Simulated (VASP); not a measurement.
# Nb4AgP4O20 (a cell with a defect) in VASP: single point with HSE06

Aim: the single point of Nb4AgP4O20 (a cell with a defect) with HSE06.

Program: VASP 6.6.1. These are calculated values, not measurements. Logs are shortened: lines on timing, memory, paths and dates and some standing lists are left out, and cuts for length are marked.

## (1) The cell of the first run

The cell holds a defect, 29 atoms: a = 7.627 Å, b = 7.627 Å, c = 9.120 Å, α = 53.28°, β = 53.28°, γ = 73.44°.

## (2) Single point, HSE06, collinear spin

File POSCAR:

```
Nb4AgP4O20
1.0
    0.0000000000      6.4484898900      4.0720901500
    6.4484898900      0.0000000000      4.0720901500
    6.4484898900      6.4484898900      0.0000000000
Nb P O Ag
4 4 20 1
Direct
    0.3693824500      0.8796346800      0.6368578800
    0.8411919400      0.3599656900      0.1630819600
    0.1486775200      0.6337393500      0.3542112000
    0.6435215100      0.1396731600      0.8497175300
    0.2549962700      0.2478680800      0.2454118500
    0.7572710300      0.7483347700      0.7485092800
    0.1978939000      0.2037166400      0.7999938000
    0.7873945900      0.7844172200      0.2144644500
    0.1445558000      0.6497509100      0.8613929200
    0.5976372000      0.1782719800      0.4056433500
    0.3743634400      0.8342095200      0.1678642300
    0.8325162100      0.3775875700      0.6230437000
    0.2119515100      0.4045792600      0.5853838300
    0.7813984600      0.9743831700      0.0141426100
    0.4154283500      0.1972150500      0.7834708000
    0.9993205600      0.7735960600      0.2026000900
    0.2721785000      0.4530703800      0.2337775300
    0.7756212800      0.9597035200      0.7264146100
    0.4549942800      0.2583887900      0.0375960800
    0.9550410300      0.7504345400      0.5444182000
    0.2502766500      0.0458428300      0.4472899400
    0.7467618800      0.5494951900      0.9551425600
    0.0450112800      0.2422935500      0.2620397100
    0.5454775800      0.7429307000      0.7675455400
    0.1816189900      0.0095986400      0.8042842700
    0.7364280300      0.5681008000      0.2662983500
    0.0040690000      0.2115527300      0.9965820400
    0.6182567600      0.8290278000      0.3953218600
    0.3709147200      0.5616278300      0.6212728000
```

File INCAR.step1:

```
PREC     = Accurate       # precision mode
ENCUT    = 520            # plane-wave cutoff, eV
EDIFF    = 1E-5           # SCF threshold, eV
ISMEAR   = 0              # smearing method
SIGMA    = 0.01           # smearing width, eV
LREAL    = Auto         
LASPH    = T              # aspherical terms in the spheres
NELM     = 150            # most SCF steps
ALGO     = Normal         # electronic algorithm
ISIF     = 2              # what is computed and relaxed
LWAVE    = T              # write WAVECAR
ISPIN    = 2              # spin polarisation
MAGMOM   = 0.05 0.36 0 0.01 0 0 0 0 -0.01 -0.03 0 0 0 0 0 0 0 0 0 0 0 0.01 0.01 0 0 0.01 0 0 0 # initial moments
LORBIT   = 11             # projections on sites
NUPDOWN  = 1.0            # fixed moment
LMAXMIX  = 4              # l up to which the mixer works
NBANDS   = 126            # bands
GGA      = PE             # functional
LUSENCCL = F
```

File INCAR.step2:

```
PREC     = Accurate       # precision mode
ENCUT    = 520            # plane-wave cutoff, eV
EDIFF    = 1E-6           # SCF threshold, eV
ISMEAR   = 0              # smearing method
SIGMA    = 0.01           # smearing width, eV
LREAL    = Auto         
LASPH    = T              # aspherical terms in the spheres
NELM     = 150            # most SCF steps
ALGO     = Normal         # electronic algorithm
ISIF     = 2              # what is computed and relaxed
LWAVE    = F              # write WAVECAR
LCHARG   = T              # write CHGCAR
ISPIN    = 2              # spin polarisation
MAGMOM   = 0.05 0.36 0 0.01 0 0 0 0 -0.01 -0.03 0 0 0 0 0 0 0 0 0 0 0 0.01 0.01 0 0 0.01 0 0 0 # initial moments
LORBIT   = 11             # projections on sites
NUPDOWN  = 1.0            # fixed moment
LMAXMIX  = 4              # l up to which the mixer works
GGA      = PE             # functional
LHFCALC  = T              # exact exchange
HFSCREEN = 0.2079         # screening, 1/A
PRECFOCK = Fast         
LELF     = T              # ELF
LVHAR    = T            
NBANDS   = 126            # bands
ISTART   = 1            
LUSENCCL = F
```

File KPOINTS:

```
Automatic mesh
0
Gamma
  1 1 1
```

Potentials or basis: VASP PAW PBE potentials, release 64 (Nb_sv, P, O, Ag).

Launch:

```console
cat potpaw_PBE.64/Nb_sv/POTCAR potpaw_PBE.64/P/POTCAR potpaw_PBE.64/O/POTCAR potpaw_PBE.64/Ag/POTCAR > POTCAR
cp INCAR.step1 INCAR
mpirun -np 1 vasp_gam > vasp.out
cp INCAR.step2 INCAR
mpirun -np 1 vasp_gam > vasp.out
```

OUTCAR:

```text
PREC = Accurate
   ENCUT = 520
   EDIFF = 1E-6
   ISMEAR = 0
   LREAL = Auto
   LASPH = T
   NELM = 150
   ISIF = 2
   ISPIN = 2
   LORBIT = 11
   NUPDOWN = 1.0
   GGA = PE
   LHFCALC = T
   HFSCREEN = 0.2079
   PRECFOCK = Fast
   ISTART = 1

 ion  position               nearest neighbor table
   1  0.369  0.880  0.637-   9 1.85  25 1.94  24 1.99  21 2.01  28 2.05  10 2.19  29 2.51
   2  0.841  0.360  0.163-  10 1.78  23 1.99  22 1.99  27 2.03  26 2.05   9 2.42
   3  0.149  0.634  0.354-  11 1.76  16 1.94  17 1.96  20 2.00  13 2.02  12 2.35
   4  0.644  0.140  0.850-  12 1.76  14 1.95  18 1.97  19 2.00  15 2.02  11 2.36
   5  0.255  0.248  0.245-  21 1.52  23 1.53  19 1.53  17 1.54
   6  0.757  0.748  0.749-  22 1.53  24 1.53  20 1.54  18 1.54
   7  0.198  0.204  0.800-  25 1.50  27 1.52  15 1.56  13 1.56  29 2.45
   8  0.787  0.784  0.214-  26 1.52  14 1.53  16 1.54  28 1.54  29 2.86
   9  0.145  0.650  0.861-   1 1.85  29 2.19   2 2.42
  10  0.598  0.178  0.406-   2 1.78   1 2.19
  11  0.374  0.834  0.168-   3 1.76   4 2.36
  12  0.833  0.378  0.623-   4 1.76   3 2.35
  13  0.212  0.405  0.585-   7 1.56   3 2.02  29 2.19
  14  0.781  0.974  0.014-   8 1.53   4 1.95
  15  0.415  0.197  0.783-   7 1.56   4 2.02  29 2.27
  16  0.999  0.774  0.203-   8 1.54   3 1.94
  17  0.272  0.453  0.234-   5 1.54   3 1.96
  18  0.776  0.960  0.726-   6 1.54   4 1.97
  19  0.455  0.258  0.038-   5 1.53   4 2.00
  20  0.955  0.750  0.544-   6 1.54   3 2.00
  21  0.250  0.046  0.447-   5 1.52   1 2.01
  22  0.747  0.549  0.955-   6 1.53   2 1.99
  23  0.045  0.242  0.262-   5 1.53   2 1.99
  24  0.545  0.743  0.768-   6 1.53   1 1.99
  25  0.182  0.010  0.804-   7 1.50   1 1.94
  26  0.736  0.568  0.266-   8 1.52   2 2.05  29 2.71
  27  0.004  0.212  0.997-   7 1.52   2 2.03
  28  0.618  0.829  0.395-   8 1.54   1 2.05  29 2.12
  29  0.371  0.562  0.621-  28 2.12  13 2.19   9 2.19  15 2.27   7 2.45   1 2.51  26 2.71   8 2.86

  LATTYP: Found a body centered tetragonal cell.
 ALAT       =     9.1195418593
 C/A-ratio  =     0.8930470879

  Lattice vectors:

 A1 = (   0.0000000000,  -6.4484898900,  -4.0720901500)
 A2 = (   0.0000000000,   6.4484898900,  -4.0720901500)
 A3 = (   6.4484898900,   0.0000000000,   4.0720901500)

Analysis of symmetry for initial positions (statically):
=====================================================================
 Subroutine PRICEL returns:
 Original cell was already a primitive cell.

 Routine SETGRP: Setting up the symmetry group for a
 body centered tetragonal supercell.

 Subroutine GETGRP returns: Found  1 space group operations
 (whereof  1 operations were pure point group operations)
 out of a pool of 16 trial point group operations.

The static configuration has the point symmetry C_1 .

Analysis of symmetry for dynamics (positions and initial velocities):
=====================================================================
 Subroutine PRICEL returns:
 Original cell was already a primitive cell.

 Routine SETGRP: Setting up the symmetry group for a
 body centered tetragonal supercell.

 Subroutine GETGRP returns: Found  1 space group operations
 (whereof  1 operations were pure point group operations)
 out of a pool of 16 trial point group operations.

The dynamic configuration has the point symmetry C_1 .

Analysis of structural, dynamic, and magnetic symmetry:
=====================================================================
 Subroutine PRICEL returns:
 Original cell was already a primitive cell.

 Routine SETGRP: Setting up the symmetry group for a
 body centered tetragonal supercell.

 Subroutine GETGRP returns: Found  1 space group operations
 (whereof  1 operations were pure point group operations)
 out of a pool of 16 trial point group operations.

[... 130 lines left out ...]
   EDIFF  = 0.1E-05   stopping-criterion for ELM
   LREAL  =      T    real-space projection
   EDIFFG = 0.1E-04   stopping-criterion for IOM
   NSW    =      0    number of steps for IOM
   IBRION =     -1    ionic relax: 0-MD 1-quasi-New 2-CG
   NFREE  =      0    steps in history (QN), initial steepest desc. (CG)
   ISIF   =      2    stress and relaxation
   ISYM   =      3    0-nonsym 1-usesym 2-fastsym
   POTIM  = 0.5000    time-step for ionic-motion
   TEBEG  =    0.0;   TEEND  =   0.0 temperature during run
   PSTRESS=    0.0 pullay stress
   NELECT =     203.0000    total number of electrons
   NUPDOWN=       1.0000    fix difference up-down
   EMIN   =  10.00;   EMAX   =-10.00  energy-range for DOS
   EFERMI =   0.00;   METHOD = LEGACY
   ISMEAR =     0;   SIGMA  =   0.01  broadening in eV -4-tet -1-fermi 0-gaus
   EFERMI_NEDOS =   21; number of points for ismear=-14 and -15
   IALGO  =     38    algorithm
   IMIX   =      1    mixing-type and parameters
     AMIX     =   0.40;   BMIX     =  1.00
     AMIX_MAG =   1.60;   BMIX_MAG =  1.00
  volume/ion in A,a.u.               =      11.68        78.81
  Fermi-wavevector in a.u.,A,eV,Ry     =   1.380339  2.608462 25.923660  1.905335
  Thomas-Fermi vector in A             =   2.505225
   LORBIT       =     11    0 simple, 1 ext, 2 COOP (PROOUT), +10 PAW based schemes
   GGA     = PE    functional components
   LHFCALC =     T    Hartree Fock is set to
   PRECFOCK=fast      Normal, Fast or Accurate (Low or Medium for compatibility)
   ENCUT4O =  -1.0   cutoff for four orbital integrals eV
   NKREDX  =     1    reduce k-point grid by
   NKREDY  =     1    reduce k-point grid by
   NKREDZ  =     1    reduce k-point grid by
   AEXX    =    0.2500 exact exchange contribution
   HFSCREEN=    0.2079 screening length (either q_TF or 0.3 A-1)
   HFSCREENC=   0.2079 screening length for correlation (either q_TF or 0.3 A-1)
   ENCUTFOCK=  -1.0 apply spherical cutoff to Coloumb kernel
   IVDW    =     0    specifies the selected vdW correction
   LEPSILON=     F    determine dielectric tensor
   LRPA    =     F    only Hartree local field effects (RPA)
 spin polarized calculation
 Gauss-broadening in eV      SIGMA  =   0.01
  energy-cutoff  :      520.00
  volume of cell :      338.66
 maximum number of plane-waves:      4550
 NGX is ok and might be reduce to    60
  NGX = 30; NGY = 30; NGZ = 36

 number of electron     203.0000011 magnetization       1.0000000

 Free energy of the ion-electron system (eV)
  ---------------------------------------------------
  ext. energy  EPLUGINS =         0.00000000
  ---------------------------------------------------
  free energy    TOTEN  =      -285.40190024 eV

  energy without entropy =     -285.40190024  energy(sigma->0) =     -285.40190024

 E-fermi :   2.5923     XC(G=0):  -8.6386

 val. band max:        6.3123835206   @ k =   0.0000   0.0000   0.0000
 cond. band min:       6.9879647064   @ k =   0.0000   0.0000   0.0000
 fundamental gap:      0.6755811858
 Fermi energy:         6.4233059369

 spin component 1

 k-point     1 :       0.0000    0.0000    0.0000
  band No.  band energies     occupation
      1     -55.8603      1.00000
      2     -55.8224      1.00000
      3     -55.6115      1.00000
      4     -54.5046      1.00000
      5     -30.8266      1.00000
      6     -30.7258      1.00000
[... 105 lines left out ...]
    112       9.1069      0.00000
    113       9.2029      0.00000
 Fermi energy:         2.5922576636

 spin component 2

 k-point     1 :       0.0000    0.0000    0.0000
  band No.  band energies     occupation
      1     -55.8502      1.00000
      2     -55.8189      1.00000
      3     -55.4434      1.00000
      4     -53.9748      1.00000
      5     -30.8220      1.00000
      6     -30.7210      1.00000
[... 105 lines left out ...]
    112       9.2364      0.00000
    113       9.3570      0.00000
 [bands above 113 left out]

------------------------ aborting loop because EDIFF is reached ----------------------------------------

  FORCE on cell =-STRESS in cart. coord.  units (eV):
  Direction    XX          YY          ZZ          XY          YZ          ZX
  --------------------------------------------------------------------------------------
  -------------------------------------------------------------------------------------
  Total        8.5450066     -0.6859342      7.2216333      0.0619660      0.5671867      7.7860665
  in kB       40.4258873     -3.2451113     34.1650915      0.2931574      2.6833244     36.8353895
  external PRESSURE =      23.7819558 kB  Pullay stress =       0.0000000 kB

 VOLUME and BASIS-vectors are now :
 -----------------------------------------------------------------------------
  energy-cutoff  :      520.00
  volume of cell :      338.66
      direct lattice vectors                 reciprocal lattice vectors
     0.000000000  6.448489890  4.072090150    -0.077537533  0.077537533  0.122787066
     6.448489890  0.000000000  4.072090150     0.077537533 -0.077537533  0.122787066
     6.448489890  6.448489890  0.000000000     0.077537533  0.077537533 -0.122787066

 POSITION                                       TOTAL-FORCE (eV/Angst)
 -----------------------------------------------------------------------------------
      9.77909      6.48873      5.08611         0.471164     -0.064698      0.027492
      3.37287      6.47605      4.89122         0.160153     -0.039044     -0.669625
      6.37079      3.24287      3.18607        -0.018568     -0.024838      0.488692
      6.38008      9.62914      3.18924        -0.089135      0.137713      0.438231
      3.18091      3.22688      2.04771         0.150264     -0.603037     -0.354043
      9.65238      9.71001      6.13096        -0.034939      0.668946     -0.369418
[... 21 lines left out ...]
      7.89521      6.53605      5.89347        -0.418836     -0.007273      0.188831
      7.62792      6.39811      3.79740        -0.097926      0.022717     -0.020269
 -----------------------------------------------------------------------------------
    total drift:                                0.000427     -0.004747     -0.006218

  FREE ENERGIE OF THE ION-ELECTRON SYSTEM (eV)
  ---------------------------------------------------
  free  energy   TOTEN  =      -285.4019002417 eV

  energy  without entropy=     -285.4019002417  energy(sigma->0) =     -285.40190024

 total charge

# of ion       s       p       d       tot
------------------------------------------
    1        2.188   6.139   2.040  10.367
    2        2.173   6.105   2.187  10.465
    3        2.197   6.144   2.045  10.386
    4        2.195   6.140   2.039  10.374
    5        0.894   1.511   0.000   2.405
    6        0.894   1.512   0.000   2.406
[... 21 lines left out ...]
   28        1.569   3.665   0.000   5.234
   29        0.306   0.334   9.438  10.077
--------------------------------------------------
tot         44.101 103.551  17.748 165.399

 magnetization (x)

# of ion       s       p       d       tot
------------------------------------------
    1        0.001   0.001   0.183   0.186
    2        0.003   0.004   0.597   0.604
    3        0.000   0.000   0.003   0.004
    4        0.000   0.000   0.010   0.011
    5        0.000   0.004   0.000   0.004
    6        0.000   0.004   0.000   0.004
[... 21 lines left out ...]
   28       -0.000  -0.002   0.000  -0.002
   29        0.001   0.001   0.000   0.002
--------------------------------------------------
tot          0.004   0.011   0.794   0.809
```

It took 22 min on 1 × NVIDIA H100 80GB with 1 thread of Intel Xeon Platinum 8481C at 2.70GHz (Sapphire Rapids), shared host; peak memory 1.5 GiB.

What came out:

- Free energy: -285.4019 eV
- Pressure: 2.4 GPa
- Largest force: 1.620 eV/Å
- Net moment: 1.00 μB per cell
- Site moments: Nb +0.19, +0.60, +0.00, +0.01; P +0.00, +0.01 (each value once); O -0.01, -0.03, -0.00, +0.00, +0.01 (each value once); Ag +0.00 μB
- Valence electrons inside the program's atomic spheres: Nb 10.37, 10.46, 10.39 (each value once); P 2.40, 2.41, 2.42 (each value once); O 5.04, 5.11, 5.08, 5.22, 5.25, 5.21, 5.23, 5.29 (each value once); Ag 10.08

Forces in eV/Å, atoms in the order of the input:
```
Nb   0.471 -0.065  0.027
Nb   0.160 -0.039 -0.670
Nb  -0.019 -0.025  0.489
Nb  -0.089  0.138  0.438
P    0.150 -0.603 -0.354
P   -0.035  0.669 -0.369
P    0.266 -0.090 -0.410
P   -0.309  0.106 -0.417
O   -0.029  0.013  0.943
O   -0.076 -0.018 -0.391
O   -0.055 -0.099 -0.663
O   -0.027  0.093 -0.784
O   -0.008  0.325 -0.316
O    0.086  0.103 -0.257
O    0.114 -0.334 -0.299
O    0.103 -0.224 -0.345
O   -0.210  0.095 -0.361
O   -0.034 -0.064 -0.337
O    0.134  0.047 -0.276
O    0.297 -0.032 -0.309
O   -0.001 -0.099  0.295
O   -0.113 -1.393  0.819
O   -0.157  1.345  0.833
O   -0.022 -0.032  0.338
O    0.046  0.140  0.524
O    1.231  0.003  0.934
O   -1.359  0.025  0.748
O   -0.419 -0.007  0.189
Ag  -0.098  0.023 -0.020
```

Caveat: the k points lie up to 1.03 Å⁻¹ apart, too coarse for converged energies, forces and pressures; the PAW data sets were made with another functional, which shifts forces and pressure a little; the total moment is fixed, so each spin has its own Fermi level and the state may be an excited one.
